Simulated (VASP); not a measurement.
# LaTl (Pm-3m) in VASP: further runs

One crystal, LaTl, is run at these levels: PBEsol; tasks: single point.

Everything below comes from runs of VASP 6.6.1. Logs are shortened: lines on timing, memory, paths and dates and some standing lists are left out, and cuts for length are marked.

### Step 1. The undisturbed crystal

Symmetry: Pm-3m, No. 221, cubic system. The conventional cell has a = 3.936 Å, b = 3.936 Å, c = 3.936 Å, α = 90.00°, β = 90.00°, γ = 90.00°. La (site symmetry m-3m) is surrounded by 8 Tl at 3.41 Å. Tl (site symmetry m-3m) is surrounded by 8 La at 3.41 Å.

### Step 2. Single point, PBEsol (equal xx and yy strain of -2 %)

The input, INCAR:

```
PREC = Accurate
ENCUT = 520
EDIFF = 1E-7
ISMEAR = -1
SIGMA = 0.05
LREAL = F
LASPH = T
NELM = 80
ALGO = Normal
ISIF = 2
LWAVE = F
LCHARG = T
GGA = PS
LELF = T
LVHAR = T
NBANDS = 19
```

The input, KPOINTS:

```
Automatic mesh
0
Gamma
  10 10 10
```

The input, POSCAR:

```
LaTl
1.0
    3.8572800000      0.0000000000      0.0000000000
    0.0000000000      3.8572800000      0.0000000000
    0.0000000000      0.0000000000      3.9360000000
La Tl
1 1
Direct
    0.0000000000      0.0000000000      0.0000000000
    0.5000000000      0.5000000000      0.5000000000
```

Potentials or basis: VASP PAW PBE potentials, release 64 (La, Tl_d).

On the command line:

```console
$ cat potpaw_PBE.64/La/POTCAR potpaw_PBE.64/Tl_d/POTCAR > POTCAR
$ mpirun -np 1 vasp_std > vasp.out
```

OUTCAR:

```text
PREC = Accurate
   ENCUT = 520
   EDIFF = 1E-7
   ISMEAR = -1
   LREAL = F
   LASPH = T
   NELM = 80
   ISIF = 2
   GGA = PS

 ion  position               nearest neighbor table
   1  0.000  0.000  0.000-   2 3.36   2 3.36   2 3.36   2 3.36   2 3.36   2 3.36   2 3.36   2 3.36

   2  0.500  0.500  0.500-   1 3.36   1 3.36   1 3.36   1 3.36   1 3.36   1 3.36   1 3.36   1 3.36

  LATTYP: Found a simple tetragonal cell.
 ALAT       =     3.8572800000
 C/A-ratio  =     1.0204081633

  Lattice vectors:

 A1 = (   3.8572800000,   0.0000000000,   0.0000000000)
 A2 = (   0.0000000000,   3.8572800000,   0.0000000000)
 A3 = (   0.0000000000,   0.0000000000,   3.9360000000)

Analysis of symmetry for initial positions (statically):
=====================================================================
 Subroutine PRICEL returns:
 Original cell was already a primitive cell.

 Routine SETGRP: Setting up the symmetry group for a
 simple tetragonal supercell.

 Subroutine GETGRP returns: Found 16 space group operations
 (whereof 16 operations were pure point group operations)
 out of a pool of 16 trial point group operations.

The static configuration has the point symmetry D_4h.

Analysis of symmetry for dynamics (positions and initial velocities):
=====================================================================
 Subroutine PRICEL returns:
 Original cell was already a primitive cell.

 Routine SETGRP: Setting up the symmetry group for a
 simple tetragonal supercell.

 Subroutine GETGRP returns: Found 16 space group operations
 (whereof 16 operations were pure point group operations)
 out of a pool of 16 trial point group operations.

The dynamic configuration has the point symmetry D_4h.

 Subroutine INISYM returns: Found 16 space group operations
 (whereof 16 operations are pure point group operations),
 and found     1 'primitive' translations

----------------------------------------------------------------------------------------

                                     Primitive cell

  volume of cell :      58.5622

  direct lattice vectors                    reciprocal lattice vectors
     3.857280000  0.000000000  0.000000000     0.259250041  0.000000000  0.000000000
     0.000000000  3.857280000  0.000000000     0.000000000  0.259250041  0.000000000
     0.000000000  0.000000000  3.936000000     0.000000000  0.000000000  0.254065041

  length of vectors
     3.857280000  3.857280000  3.936000000     0.259250041  0.259250041  0.254065041

  position of ions in fractional coordinates (direct lattice)
     0.000000000  0.000000000  0.000000000
     0.500000000  0.500000000  0.500000000

  ion indices of the primitive-cell ions
   primitive index   ion index
                 1           1
                 2           2

----------------------------------------------------------------------------------------

 KPOINTS: Automatic mesh

Automatic generation of k-mesh.
 Grid dimensions read from file:
 generate k-points for:   10   10   10

 Generating k-lattice:

  Cartesian coordinates                     Fractional coordinates (reciprocal lattice)
     0.025925004  0.000000000  0.000000000     0.100000000  0.000000000  0.000000000
     0.000000000  0.025925004  0.000000000     0.000000000  0.100000000  0.000000000
     0.000000000  0.000000000  0.025406504     0.000000000  0.000000000  0.100000000

  Length of vectors
     0.025925004  0.025925004  0.025406504

  Shift w.r.t. Gamma in fractional coordinates (k-lattice)
     0.000000000  0.000000000  0.000000000

 Subroutine IBZKPT returns following result:
 ===========================================

 Found    126 irreducible k-points:

 Following reciprocal coordinates:
            Coordinates               Weight
  0.000000  0.000000  0.000000      1.000000
  0.100000  0.000000  0.000000      4.000000
  0.200000  0.000000  0.000000      4.000000
  0.300000  0.000000  0.000000      4.000000
  0.400000  0.000000  0.000000      4.000000
  0.500000  0.000000  0.000000      2.000000
[... 16 lines left out ...]
  0.100000  0.000000  0.100000      8.000000
  0.200000  0.000000  0.100000      8.000000
 [... further k-points ...]
   k-points           NKPTS =    126   k-points in BZ     NKDIM =    126   number of bands    NBANDS=     19
   number of dos      NEDOS =    301   number of ions     NIONS =      2
   total plane-waves  NPLWV =  27000
   dimension x,y,z NGX =    30 NGY =   30 NGZ =   30
   dimension x,y,z NGXF=    60 NGYF=   60 NGZF=   60
   ions per type =               1   1
   NGX,Y,Z   is equivalent  to a cutoff of  12.93, 12.93, 12.67 a.u.
   NGXF,Y,Z  is equivalent  to a cutoff of  25.86, 25.86, 25.34 a.u.
 SYSTEM =  unknown system
   PREC   = accura    normal or accurate (medium, high low for compatibility)
   ISTART =      0    job   : 0-new  1-cont  2-samecut
   ICHARG =      2    charge: 1-file 2-atom 10-const
   ISPIN  =      1    spin polarized calculation?
   LNONCOLLINEAR =      F non collinear calculations
   LSORBIT =      F    spin-orbit coupling
   LASPH  =      T    aspherical Exc in radial PAW
   ENCUT  =  520.0 eV  38.22 Ry    6.18 a.u.   7.17  7.17  7.32*2*pi/ulx,y,z
   NELM   =     80;   NELMIN=  2; NELMDL= -5     # of ELM steps
   EDIFF  = 0.1E-06   stopping-criterion for ELM
   LREAL  =      F    real-space projection
   EDIFFG = 0.1E-05   stopping-criterion for IOM
   NSW    =      0    number of steps for IOM
   IBRION =     -1    ionic relax: 0-MD 1-quasi-New 2-CG
   NFREE  =      0    steps in history (QN), initial steepest desc. (CG)
   ISIF   =      2    stress and relaxation
   ISYM   =      2    0-nonsym 1-usesym 2-fastsym
   POTIM  = 0.5000    time-step for ionic-motion
   TEBEG  =    0.0;   TEEND  =   0.0 temperature during run
   PSTRESS=    0.0 pullay stress
   NELECT =      24.0000    total number of electrons
   NUPDOWN=      -1.0000    fix difference up-down
   EMIN   =  10.00;   EMAX   =-10.00  energy-range for DOS
   EFERMI =   0.00;   METHOD = LEGACY
   ISMEAR =    -1;   SIGMA  =   0.05  broadening in eV -4-tet -1-fermi 0-gaus
   EFERMI_NEDOS =   21; number of points for ismear=-14 and -15
   IALGO  =     38    algorithm
   IMIX   =      4    mixing-type and parameters
     AMIX     =   0.40;   BMIX     =  1.00
     AMIX_MAG =   1.60;   BMIX_MAG =  1.00
  volume/ion in A,a.u.               =      29.28       197.60
  Fermi-wavevector in a.u.,A,eV,Ry     =   1.216016  2.297938 20.118879  1.478696
  Thomas-Fermi vector in A             =   2.351384
   LORBIT       =      0    0 simple, 1 ext, 2 COOP (PROOUT), +10 PAW based schemes
   GGA     = PS    functional components
   LHFCALC =     F    Hartree Fock is set to
   AEXX    =    0.0000 exact exchange contribution
   IVDW    =     0    specifies the selected vdW correction
   LEPSILON=     F    determine dielectric tensor
   LRPA    =     F    only Hartree local field effects (RPA)
 non-spin polarized calculation
  energy-cutoff  :      520.00
  volume of cell :       58.56
 maximum number of plane-waves:      1598
 NGX is ok and might be reduce to    30
   NGX = 15   NGY = 15   NGZ = 15

 number of electron      23.9999998 magnetization

 Free energy of the ion-electron system (eV)
  ---------------------------------------------------
  ext. energy  EPLUGINS =         0.00000000
  ---------------------------------------------------
  free energy    TOTEN  =        -8.90472110 eV

  energy without entropy =       -8.89125026  energy(sigma->0) =       -8.89798568

 E-fermi :   8.3302     XC(G=0): -10.5132

 val. band max:        8.3238749371   @ k =   0.4000   0.0000   0.1000
 cond. band min:       8.3405827180   @ k =   0.1000   0.1000   0.4000
 fundamental gap:      0.0167077810
 Fermi energy:         8.3301868364

 k-point     1 :       0.0000    0.0000    0.0000
  band No.  band energies     occupation
      1     -24.4843      2.00000
      2      -7.9914      2.00000
      3      -7.9392      2.00000
      4      -7.9392      2.00000
      5      -3.0908      2.00000
      6      -3.0781      2.00000
[... 11 lines left out ...]
     18      10.2378      0.00000
     19      10.4446      0.00000

 k-point     2 :       0.1000    0.0000    0.0000
  band No.  band energies     occupation
      1     -24.4794      2.00000
      2      -8.0163      2.00000
      3      -7.9885      2.00000
      4      -7.9361      2.00000
      5      -3.0798      2.00000
      6      -3.0591      2.00000
[... 11 lines left out ...]
     18      10.2459      0.00000
     19      10.4438      0.00000

 k-point     3 :       0.2000    0.0000    0.0000
  band No.  band energies     occupation
      1     -24.4665      2.00000
      2      -8.2099      2.00000
      3      -7.9808      2.00000
      4      -7.9282      2.00000
      5      -3.0698      2.00000
      6      -2.9908      2.00000
[... 11 lines left out ...]
     18      10.2718      0.00000
     19      10.4420      0.00000

 k-point     4 :       0.3000    0.0000    0.0000
  band No.  band energies     occupation
      1     -24.4504      2.00000
      2      -8.4346      2.00000
      3      -7.9714      2.00000
      4      -7.9184      2.00000
      5      -3.0587      2.00000
      6      -2.9083      2.00000
[... 11 lines left out ...]
     18      10.3082      0.00000
     19      10.4398      0.00000

 k-point     5 :       0.4000    0.0000    0.0000
  band No.  band energies     occupation
      1     -24.4374      2.00000
      2      -8.6064      2.00000
      3      -7.9639      2.00000
      4      -7.9106      2.00000
      5      -3.0499      2.00000
      6      -2.9045      2.00000
[... 11 lines left out ...]
     18      10.3376      0.00000
     19      10.4396      0.00000
[... 334 lines left out ...]
      2      -8.4923      2.00000
      3      -8.4923      2.00000
      4      -7.8569      2.00000
      5      -3.0757      2.00000
      6      -3.0132      2.00000
[... 11 lines left out ...]
     18      10.5932      0.00000
     19      10.6241      0.00000

 k-point    22 :       0.0000    0.0000    0.1000
  band No.  band energies     occupation
      1     -24.4803      2.00000
      2      -8.0586      2.00000
      3      -7.9373      2.00000
      4      -7.9373      2.00000
      5      -3.0878      2.00000
      6      -3.0547      2.00000
[... 11 lines left out ...]
     18      10.2442      0.00000
     19      10.4447      0.00000

 k-point    23 :       0.1000    0.0000    0.1000
  band No.  band energies     occupation
      1     -24.4755      2.00000
      2      -8.0583      2.00000
      3      -8.0083      2.00000
      4      -7.9337      2.00000
      5      -3.0720      2.00000
      6      -3.0416      2.00000
[... 11 lines left out ...]
     18      10.2516      0.00000
     19      10.4439      0.00000

 k-point    24 :       0.2000    0.0000    0.1000
  band No.  band energies     occupation
      1     -24.4627      2.00000
      2      -8.2053      2.00000
      3      -8.0388      2.00000
      4      -7.9242      2.00000
      5      -3.0566      2.00000
      6      -2.9817      2.00000
[... 11 lines left out ...]
     18      10.2767      0.00000
     19      10.4420      0.00000

 [... further k-points ...]

------------------------ aborting loop because EDIFF is reached ----------------------------------------

  FORCE on cell =-STRESS in cart. coord.  units (eV):
  Direction    XX          YY          ZZ          XY          YZ          ZX
  --------------------------------------------------------------------------------------
  -------------------------------------------------------------------------------------
  Total        0.5899423      0.5899423      0.4894932      0.0000000      0.0000000      0.0000000
  in kB       16.1399682     16.1399682     13.3918267      0.0000000      0.0000000      0.0000000
  external PRESSURE =      15.2239210 kB  Pullay stress =       0.0000000 kB

 VOLUME and BASIS-vectors are now :
 -----------------------------------------------------------------------------
  energy-cutoff  :      520.00
  volume of cell :       58.56
      direct lattice vectors                 reciprocal lattice vectors
     3.857280000  0.000000000  0.000000000     0.259250041  0.000000000  0.000000000
     0.000000000  3.857280000  0.000000000     0.000000000  0.259250041  0.000000000
     0.000000000  0.000000000  3.936000000     0.000000000  0.000000000  0.254065041

 POSITION                                       TOTAL-FORCE (eV/Angst)
 -----------------------------------------------------------------------------------
      0.00000      0.00000      0.00000         0.000000      0.000000      0.000000
      1.92864      1.92864      1.96800         0.000000      0.000000      0.000000
 -----------------------------------------------------------------------------------
    total drift:                                0.000000      0.000000      0.000000

  FREE ENERGIE OF THE ION-ELECTRON SYSTEM (eV)
  ---------------------------------------------------
  free  energy   TOTEN  =        -8.9047211003 eV

  energy  without entropy=       -8.8912502625  energy(sigma->0) =       -8.89798568
```

It took 4.1 min on 1 thread of AMD EPYC 7R43 (Zen 3), shared host; peak memory 0.28 GiB.

Results:

- Free energy: -8.9047 eV
- Pressure: 1.5 GPa
- Band gap on the k mesh: none (metal or under the smearing width)

Stress tensor (GPa, compression positive):
```
1.61 0.00 0.00
0.00 1.61 0.00
0.00 0.00 1.34
```

Levels at points of the mesh, in eV from the Fermi level:
```tsv
k point	band 9	band 10	band 11	band 12	band 13	band 14	band 15	band 16
(0.00, 0.00, 0.00)	-11.24	-8.13	-0.30	-0.28	1.52	1.61	1.61	1.88
(0.50, 0.00, 0.00)	-11.14	-6.00	-3.18	-0.06	0.38	0.67	1.71	1.84
(0.50, 0.50, 0.00)	-11.03	-6.31	-0.38	-0.38	0.36	1.59	1.86	1.86
(0.00, 0.00, 0.50)	-11.17	-6.10	-3.19	-0.13	0.66	0.66	1.71	1.84
(0.50, 0.00, 0.50)	-11.05	-6.42	-0.44	-0.33	0.25	1.65	1.85	1.85
(0.50, 0.50, 0.50)	-11.03	-4.68	-2.56	-2.55	-2.55	1.93	1.93	1.94
```

Caveat: the PAW data sets were made with another functional, which shifts forces and pressure a little. Spin-orbit coupling is left out, which matters for the levels of La, Tl.

### Step 3. Single point, PBEsol (equal xx and yy strain of -1 %)

The input, INCAR:

```
SYSTEM = LaTl
  ALGO = Normal
  EDIFF = 1E-6
  ENCUT = 520
  GGA = PS
  ISIF = 2
  ISMEAR = -1
  LASPH = .TRUE.
  LCHARG = .TRUE.
  LELF = .TRUE.
  LREAL = .FALSE.
  LVHAR = .TRUE.
  LWAVE = .FALSE.
  NBANDS = 19
  NELM = 100
  PREC = Accurate
  SIGMA = 0.05
```

The input, KPOINTS:

```
k-points
0
G
  10 10 10
  0 0 0
```

The input, POSCAR:

```
LaTl
1.0
    3.8966400000      0.0000000000      0.0000000000
    0.0000000000      3.8966400000      0.0000000000
    0.0000000000      0.0000000000      3.9360000000
La Tl
1 1
Direct
    0.0000000000      0.0000000000      0.0000000000
    0.5000000000      0.5000000000      0.5000000000
```

Potentials or basis: VASP PAW PBE potentials, release 64 (La, Tl_d).

On the command line:

```console
$ cat potpaw_PBE.64/La/POTCAR potpaw_PBE.64/Tl_d/POTCAR > POTCAR
$ mpirun -np 1 vasp_std > vasp.out
```

Wall time 3.6 min (1 thread of AMD EPYC 7R43 (Zen 3), shared host); peak memory 0.27 GiB.

It converged, with:

| Property | Result |
| --- | --- |
| Free energy | -8.9126 eV |
| Pressure | 0.3 GPa |
| Band gap on the k mesh | none (metal or under the smearing width) |

Stress tensor (GPa, compression positive):
```
0.39 0.00 0.00
0.00 0.39 0.00
0.00 0.00 0.23
```

Levels at points of the mesh, in eV from the Fermi level:
| k point | band 8 | band 9 | band 10 | band 11 | band 12 | band 13 | band 14 | band 15 | band 16 | band 17 |
| --- | --- | --- | --- | --- | --- | --- | --- | --- | --- | --- |
| (0.00, 0.00, 0.00) | -11.23 | -11.22 | -8.06 | -0.29 | -0.28 | 1.50 | 1.55 | 1.55 | 1.83 | 1.84 |
| (0.50, 0.00, 0.00) | -11.21 | -11.13 | -6.03 | -3.16 | -0.05 | 0.47 | 0.61 | 1.65 | 1.78 | 1.93 |
| (0.50, 0.50, 0.00) | -11.28 | -11.03 | -6.31 | -0.40 | -0.40 | 0.29 | 1.56 | 1.80 | 1.80 | 2.16 |
| (0.00, 0.00, 0.50) | -11.20 | -11.15 | -6.08 | -3.16 | -0.09 | 0.61 | 0.61 | 1.66 | 1.77 | 1.93 |
| (0.50, 0.00, 0.50) | -11.28 | -11.04 | -6.36 | -0.44 | -0.38 | 0.24 | 1.59 | 1.79 | 1.79 | 2.15 |
| (0.50, 0.50, 0.50) | -11.03 | -11.03 | -4.69 | -2.50 | -2.50 | -2.50 | 1.86 | 1.86 | 1.87 | 2.10 |

Caveat: the PAW data sets were made with another functional, which shifts forces and pressure a little.

(Part 1 of 2 ends here.)
